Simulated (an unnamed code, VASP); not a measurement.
# Cross-check of SnSb (Stistaite) between VASP and the unnamed code, part 2 of 2

Aim: how closely do two programs agree when they are given the same cell, functional and k mesh? The cell is taken from a series of runs on this material, whose earlier steps may have relaxed, scaled, displaced or heated it; both programs get it as it stands.

VASP 6.6.1 and the unnamed code.

So far: Starting point; VASP: zone-centre phonons, PBEsol.

### Step 3. The unnamed code: zone-centre phonons, PBEsol

Level of this step: the unnamed code beside VASP: Kohn-Sham DFT, plane waves, PBEsol (unnamed code).

The unnamed code runs on its default PAW (the set named soft_2) files.

The same cell, functional, mesh and smearing now go to the unnamed code, which takes its cutoff from its data sets.

Input file input.yaml:

```yaml
crystal:
  lattice:
    - [2.1517949534, 1.2423393956, 3.5138272293]
    - [-2.1517949534, 1.2423393956, 3.5138272293]
    - [0.0, -2.4846787911, 3.5138272293]
  atoms:
    - { symbol: Sn, position: [0.0, 0.0, 0.0] }
    - { symbol: Sb, position: [0.5, 0.5, 0.5] }
kpoints:
  mp_grid: { grid: [15, 15, 15] }
hamiltonian:
  xc: pbesol
scf:
  occupations: { method: methfessel_paxton, width: 0.2 }
output:
  eigenvalues: true
phonons:
  method: dfpt
```

Launch:

```sh
dft run input.yaml --threads 4 --pin off --max-ram 7168MiB --backend cpu --events-out ev --progress --plain --runs-dir out
```

Numbers of over 12 decimals in the logs are rounded to 6 here.

The log of the run:

```text
Warning: 36 symmetry operations that the atoms keep within the bar at which the run's group was sought (crystal.symmetry.tolerance 1.0e-5, or twice it) were not taken beside the 12 unitary ones that the detection took (of a slab, those that keep its plane). If the more symmetric cell is meant, write the vectors of crystal.lattice to more decimals, or, with the positions in fractional coordinates, give it by lengths a [...]
Engine: dft, aarch64-unknown-linux-gnu
Pseudopotentials: kind: paw
Pseudopotential: Sn, paw, valence charge 14, recommended cutoff 420 eV (normal), Sn.paw
Pseudopotential: Sb, paw, valence charge 15, recommended cutoff 420 eV (normal), Sb.paw
Functional definition: PBEsol
  exchange = pbesol_x
  correlation = pbesol_c
Crystal: 2 atoms, lattice volume = 56.360 Å³
Basis set: ecut = 420 eV, 1067 PW (Γ), exchange–correlation on 60×60×60 points (8 copies of the dense FFT grid, shifted against one another)
Bands: 19, of which v1, the nominal top of the filled ones, is band 15 counted from 1 (14 counted from 0)
Symmetry: 12 space group operations
k-points: 904 of 3375 (irreducible under 2 space group operations, time reversal used)
Non-local potential: Sn, projectors of the file, l = 0: 2, l = 1: 2, l = 2: 2, l = 3: 2
Non-local potential: Sb, projectors of the file, l = 0: 2, l = 1: 2, l = 2: 2, l = 3: 2
PAW form: soft (Blöchl's): semilocal exchange-correlation on the pseudo side does not see the compensation charge
PAW frozen core: Sn, regenerated for the run's functional, and the local potential with it (the file was generated under x = pbe(κ = 0.804, μ = 0.219515), c = pbe(β = 0.066725))
PAW frozen core: Sb, regenerated for the run's functional, and the local potential with it (the file was generated under x = pbe(κ = 0.804, μ = 0.219515), c = pbe(β = 0.066725))
PAW one-centre angular grid: Sn, 590 points (default); XC on 64 Gauss nodes
PAW one-centre angular grid: Sb, 590 points (default); XC on 64 Gauss nodes
Initial density: superposition of atomic densities (neutral atoms: chi_scale 0, normalization atom), corrected by the library's trained network
Initial wavefunctions: pseudopotential atomic-orbital guess
Functional: x = pbesol(κ = 0.804, μ = 0.123457), c = pbesol(β = 0.046)
SCF iter   1: F=—  HF=-12357.918786 eV  |F-HF|=—  |Δ(HF+E_count)|=         —  Δρ=2.38e-3  dr2=2.70e-3  ethr=1.77e-3  ⟨swp⟩=5.7  Hψ=83615  notcnv=0
preconditioner: auto → Kerker (q_TF=auto, 2.442 Å⁻¹)  [metal: Δε(μ)=0.061 eV  Ē_g=17.622 eV  σ=0.200 eV  W_gap=0.25  n_scr=14 (ndim 8)  ℏωp=21.6 eV  f_vac=0.000  D(μ)=0.87/eV (n_scr^D=0)]
SCF iter   2: F=—  HF=-12357.915892 eV  |F-HF|=—  |Δ(HF+E_count)|=   2.89e-3  S|Δr|=    0.00e0  Δρ=1.64e-3  dr2=1.41e-3  ethr=9.32e-6  ⟨swp⟩=2.6  Hψ=36352  notcnv=0
SCF iter   3: F=—  HF=-12357.915605 eV  |F-HF|=—  |Δ(HF+E_count)|=   2.87e-4  S|Δr|=    0.00e0  Δρ=9.47e-4  dr2=2.63e-4  ethr=4.86e-6  ⟨swp⟩=2.0  Hψ=30263  notcnv=0
SCF iter   4: F=—  HF=-12357.915398 eV  |F-HF|=—  |Δ(HF+E_count)|=   2.07e-4  S|Δr|=    0.00e0  Δρ=1.90e-4  dr2=3.78e-5  ethr=9.05e-7  ⟨swp⟩=2.0  Hψ=30267  notcnv=0
SCF iter   5: F=—  HF=-12357.915399 eV  |F-HF|=—  |Δ(HF+E_count)|=   2.84e-7  S|Δr|=    0.00e0  Δρ=1.49e-4  dr2=1.32e-5  ethr=1.30e-7  ⟨swp⟩=2.0  Hψ=25737  notcnv=0
SCF iter   6: F=—  HF=-12357.915393 eV  |F-HF|=—  |Δ(HF+E_count)|=   5.68e-6  S|Δr|=    0.00e0  Δρ=2.40e-5  dr2=4.67e-7  ethr=4.54e-8  ⟨swp⟩=2.0  Hψ=25711  notcnv=0
SCF iter   7: F=—  HF=-12357.915392 eV  |F-HF|=—  |Δ(HF+E_count)|=   3.78e-7  S|Δr|=    0.00e0  Δρ=6.54e-6  dr2=1.92e-8  ethr=1.61e-9  ⟨swp⟩=2.0  Hψ=21394  notcnv=0
SCF iter   8: F=—  HF=-12357.915392 eV  |F-HF|=—  |Δ(HF+E_count)|=   4.03e-9  S|Δr|=    0.00e0  Δρ=5.58e-7  dr2=1.20e-10  ethr=6.62e-11  ⟨swp⟩=2.0  Hψ=30450  notcnv=0
SCF iter   9: F=—  HF=-12357.915392 eV  |F-HF|=—  |Δ(HF+E_count)|=  7.28e-12  S|Δr|=    0.00e0  Δρ=2.79e-7  dr2=2.93e-11  ethr=1.00e-12  ⟨swp⟩=2.0  Hψ=25896  notcnv=0
SCF iter  10: F=-12357.915392 eV  HF=-12357.915392 eV  |F-HF|=3.64e-12  |Δ(HF+E_count)|=  1.82e-11  S|Δr|=    0.00e0  Δρ=5.34e-8  dr2=1.19e-12  ethr=1.00e-12  ⟨swp⟩=6.0  Hψ=72429  notcnv=0
SCF 1 converged in 10 iterations: F = -12357.915392 eV  dr2 = 1.19e-12
  greatest PAW one-centre occupation: 0.996 electrons in one spin orbital (limit 2), on the Sb atom at site 1 (counted from 0), in its partial waves of l = 2
DFPT response loops at Γ: preconditioner auto → Kerker (q_TF=auto, 2.442 Å⁻¹) (partly filled bands, converged f_vac=0.000); β = 1.00, the filter's whole step (`scf.mixing.beta` (0.50) is not read by the response loops under this deck's `scf.mixing.preconditioner`; to damp them name `kerker` or `kerker_dos`, under which they read `scf.mixing.beta`, and type it under 1.00, their step now; both keys bind the ground state too); Broyden in place of MSR1
SCF converged after 10 iterations
Stability not checked: this state was not tested for a lower state beside it, because cold or Methfessel-Paxton smearing, or corrected tetrahedra, fill the levels in a way that the test cannot read (fill_not_monotonic; see scf.lower_state_search)
Free energy (F): -12357.915392 eV
Harris-Foulkes:  -12357.915392 eV  (|F-HF|=3.64e-12)
Internal energy: -12357.914890 eV  (E = F + TS)
E sigma→0 (E₀):  -12357.915267 eV
Entropy (-TS):   -0.000503 eV (-0.251 meV/atom)
Fermi energy:    10.235616 eV
--- Per-component energies (eV) ---
  E_band       = -247.857802
  E_kinetic    = 394.961953
  E_local      = -2427.425243  (includes V_loc(G=0)·N_el)
  E_nonlocal   = 333.919513
  E_hartree    = 1246.997839
  E_xc         = -517.078420
  E_vxc        = -194.008956  (∫ρ·V_xc dr)
  E_paw        = -8565.050937  (= ΣΔE_a)
  E_vpaw       = -849.300679  (= ΣTr[D̂ρ^β])
  E_aug_tail   = -0.000002  (compensation charges beyond the density's cutoff)
  E_ewald      = -2824.856291
  E_core_change = 0.616697  (= ΣΔE_core)
  E_smearing   = -0.000503  (= −TS)
  E_closure    = -0.000000  (closes the sum)
  Σ components = -12357.915392   (vs F -12357.915392, Δ=0.00e0)
--- Band table (eV; the first three rows and the last of 904) ---
  k-point 0: bands = [... 11 lower, 7.9497, 9.4404, 9.4404, 9.4406, 14.8663, 14.8664, 14.8664, 15.6570]
  k-point 1: bands = [... 11 lower, 7.4610, 9.4465, 9.4466, 9.8157, 14.5833, 14.5834, 14.6513, 15.5382]
  k-point 2: bands = [... 11 lower, 6.5506, 9.4687, 9.4688, 10.3797, 13.9619, 13.9619, 14.1658, 15.4782]
  k-point 903: bands = [... 11 lower, 2.1139, 9.2900, 9.7950, 10.7057, 11.4660, 11.9891, 12.7607, 19.0761]
--- Phonons (Γ-DFPT): 4 representative perturbations + reference, on 904 of 3375 k-points (Σ response iterations 12) ---
  k mesh reduced under 2 symmetry operations, with k and −k counted as one. Each operation leaves every solved perturbation unchanged. A smaller set is not used because it would not reduce the number of displacements times k-points to solve
  ASR residual: 8.476e-5 → 0.000e0 eV/Å²; symmetrization residual: 7.966e-5 eV/Å²
  ASR residual per site (eV/Å²): 8.48e-5 3.75e-6
  Γ frequencies (cm⁻¹): 0.00 0.00 0.00 83.42 83.42 83.43
  non-analytic LO–TO correction: not included (Born effective charges unavailable; polar crystals: no LO–TO splitting at Γ)
```

The job ended after 84 s (4 threads of Arm Neoverse V2, shared host; peak memory 2.9 GiB).

### Step 4. Differences

Known differences besides the potentials themselves: the data sets hold 29 valence electrons in the unnamed code (on its default PAW (the set named soft_2) files) and 19 in VASP; the cutoff is 420 eV in the unnamed code and 500 eV in VASP; the unnamed code makes its cores anew for this functional, VASP keeps those of its PBE data sets. Total energies have different zeros and are not compared.

Both answers:

| quantity | unnamed code | VASP | difference |
| --- | --- | --- | --- |
| optical mode 1 to 3 (cm⁻¹) | 83.4 | 83.7 | -0.31 % |

Modes are paired by rising frequency, not by their patterns, so a pair may set unlike modes beside each other; they are those without the splitting of longitudinal modes.

### Step 5. Results

- r.m.s. difference of the optical zone-centre modes, each program's sorted by frequency (zone-centre phonons, PBEsol): 0.26 cm⁻¹

In words: The r.m.s. difference of the optical zone-centre modes, each program's sorted by frequency is 0.26 cm⁻¹ (zone-centre phonons, PBEsol). The data sets hold unlike numbers of valence electrons (29 in the unnamed code and 19 in VASP), so part of the differences may come from the potentials. Such differences can come from data sets, numerical settings and the points named under the comparisons, not from the functional's error against experiment.

[Lines on the potential files, build, host, timing and source positions are cut from VASP's logs without a mark.]

[Logs are printed without paths, hosts, clocks, repeated set-up lines and the standing remarks that a program may print on its own settings, such as how far it seeks lower states.]

[Hosts, paths, dates, database ids (printed as entryN), source tags and the programs' standing remarks are cut or masked in the printed files.]

[VASP runs that did not converge can be left out without a line of their own.]
